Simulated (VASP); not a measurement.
Write the native input for VASP 6.6.1 that does the following.

| Item | Value |
| --- | --- |
| Task | single point |
| Functional | PBE |
| Potentials or basis | VASP PAW PBE potentials, release 64 (P, K_sv, Be) |
| Cutoff | 520 eV |
| k mesh | 3 × 2 × 2 |
| Occupations | methfessel-paxton, width 0.15 eV |
| Spin | no spin polarisation |
| Dipole correction | no |
| Further INCAR settings | ALGO = Fast; EDIFF = 1e-07; NBANDS = 56 |

The structure of K7Be2P4 (a cell with a defect) lies in POSCAR:

```
K7Be2P4
1.0
    5.6175939400      0.0000000000      0.0000000000
   -5.6175939400      9.7299581100     -0.0000019300
    0.0000000000     -3.2433177000      8.4216966400
P K Be
4 7 2
Direct
    0.0969307106      0.0971701370      0.2372645647
    0.9116157537      0.4118179701      0.7431127078
    0.0576090790      0.5569685966      0.2126397033
    0.9192597095      0.9194909473      0.7669844986
    0.4069168030      0.4064205052      0.1591023569
    0.6283813330      0.1287542631      0.8958858970
    0.1817696604      0.1818040168      0.6162530631
    0.7934648094      0.2936351617      0.3688931933
    0.3786395943      0.8787793392      0.1902499893
    0.6219313286      0.6222449860      0.8617582075
    0.2253999403      0.7252347504      0.5969164664
    0.0045823744      0.0048712882      0.0026449551
   -0.0121203160      0.4877458242     -0.0216483764
```

The input as run:

INCAR

```
SYSTEM = K7Be2P4
PREC = Accurate ; ENCUT = 520
EDIFF = 1E-7 ; ISMEAR = 1
SIGMA = 0.15 ; LREAL = .FALSE.
LASPH = .TRUE. ; NELM = 60
ALGO = Fast ; ISIF = 2
LWAVE = .FALSE. ; LCHARG = .FALSE.
GGA = PE ; NBANDS = 56
```

KPOINTS

```
Automatic mesh
0
G
  3 2 2
  0 0 0
```

Potentials or basis: VASP PAW PBE potentials, release 64 (P, K_sv, Be).

Command:

```sh
$ cat potpaw_PBE.64/P/POTCAR potpaw_PBE.64/K_sv/POTCAR potpaw_PBE.64/Be/POTCAR > POTCAR
$ mpirun -np 1 vasp_std > vasp.out
```

Results of the run:

- Pressure: 0.1 GPa
- Largest force: 0.005 eV/Å
- Band gap on the k mesh: none (metal or under the smearing width)

Caveat: the k mesh is coarse (spacing up to 0.44 Å⁻¹), so the values aren't converged.

Run time: 6.3 min on 1 thread of Intel(R) Xeon(R) 6975P-C (Granite Rapids) (shared host), peak memory 0.62 GiB.
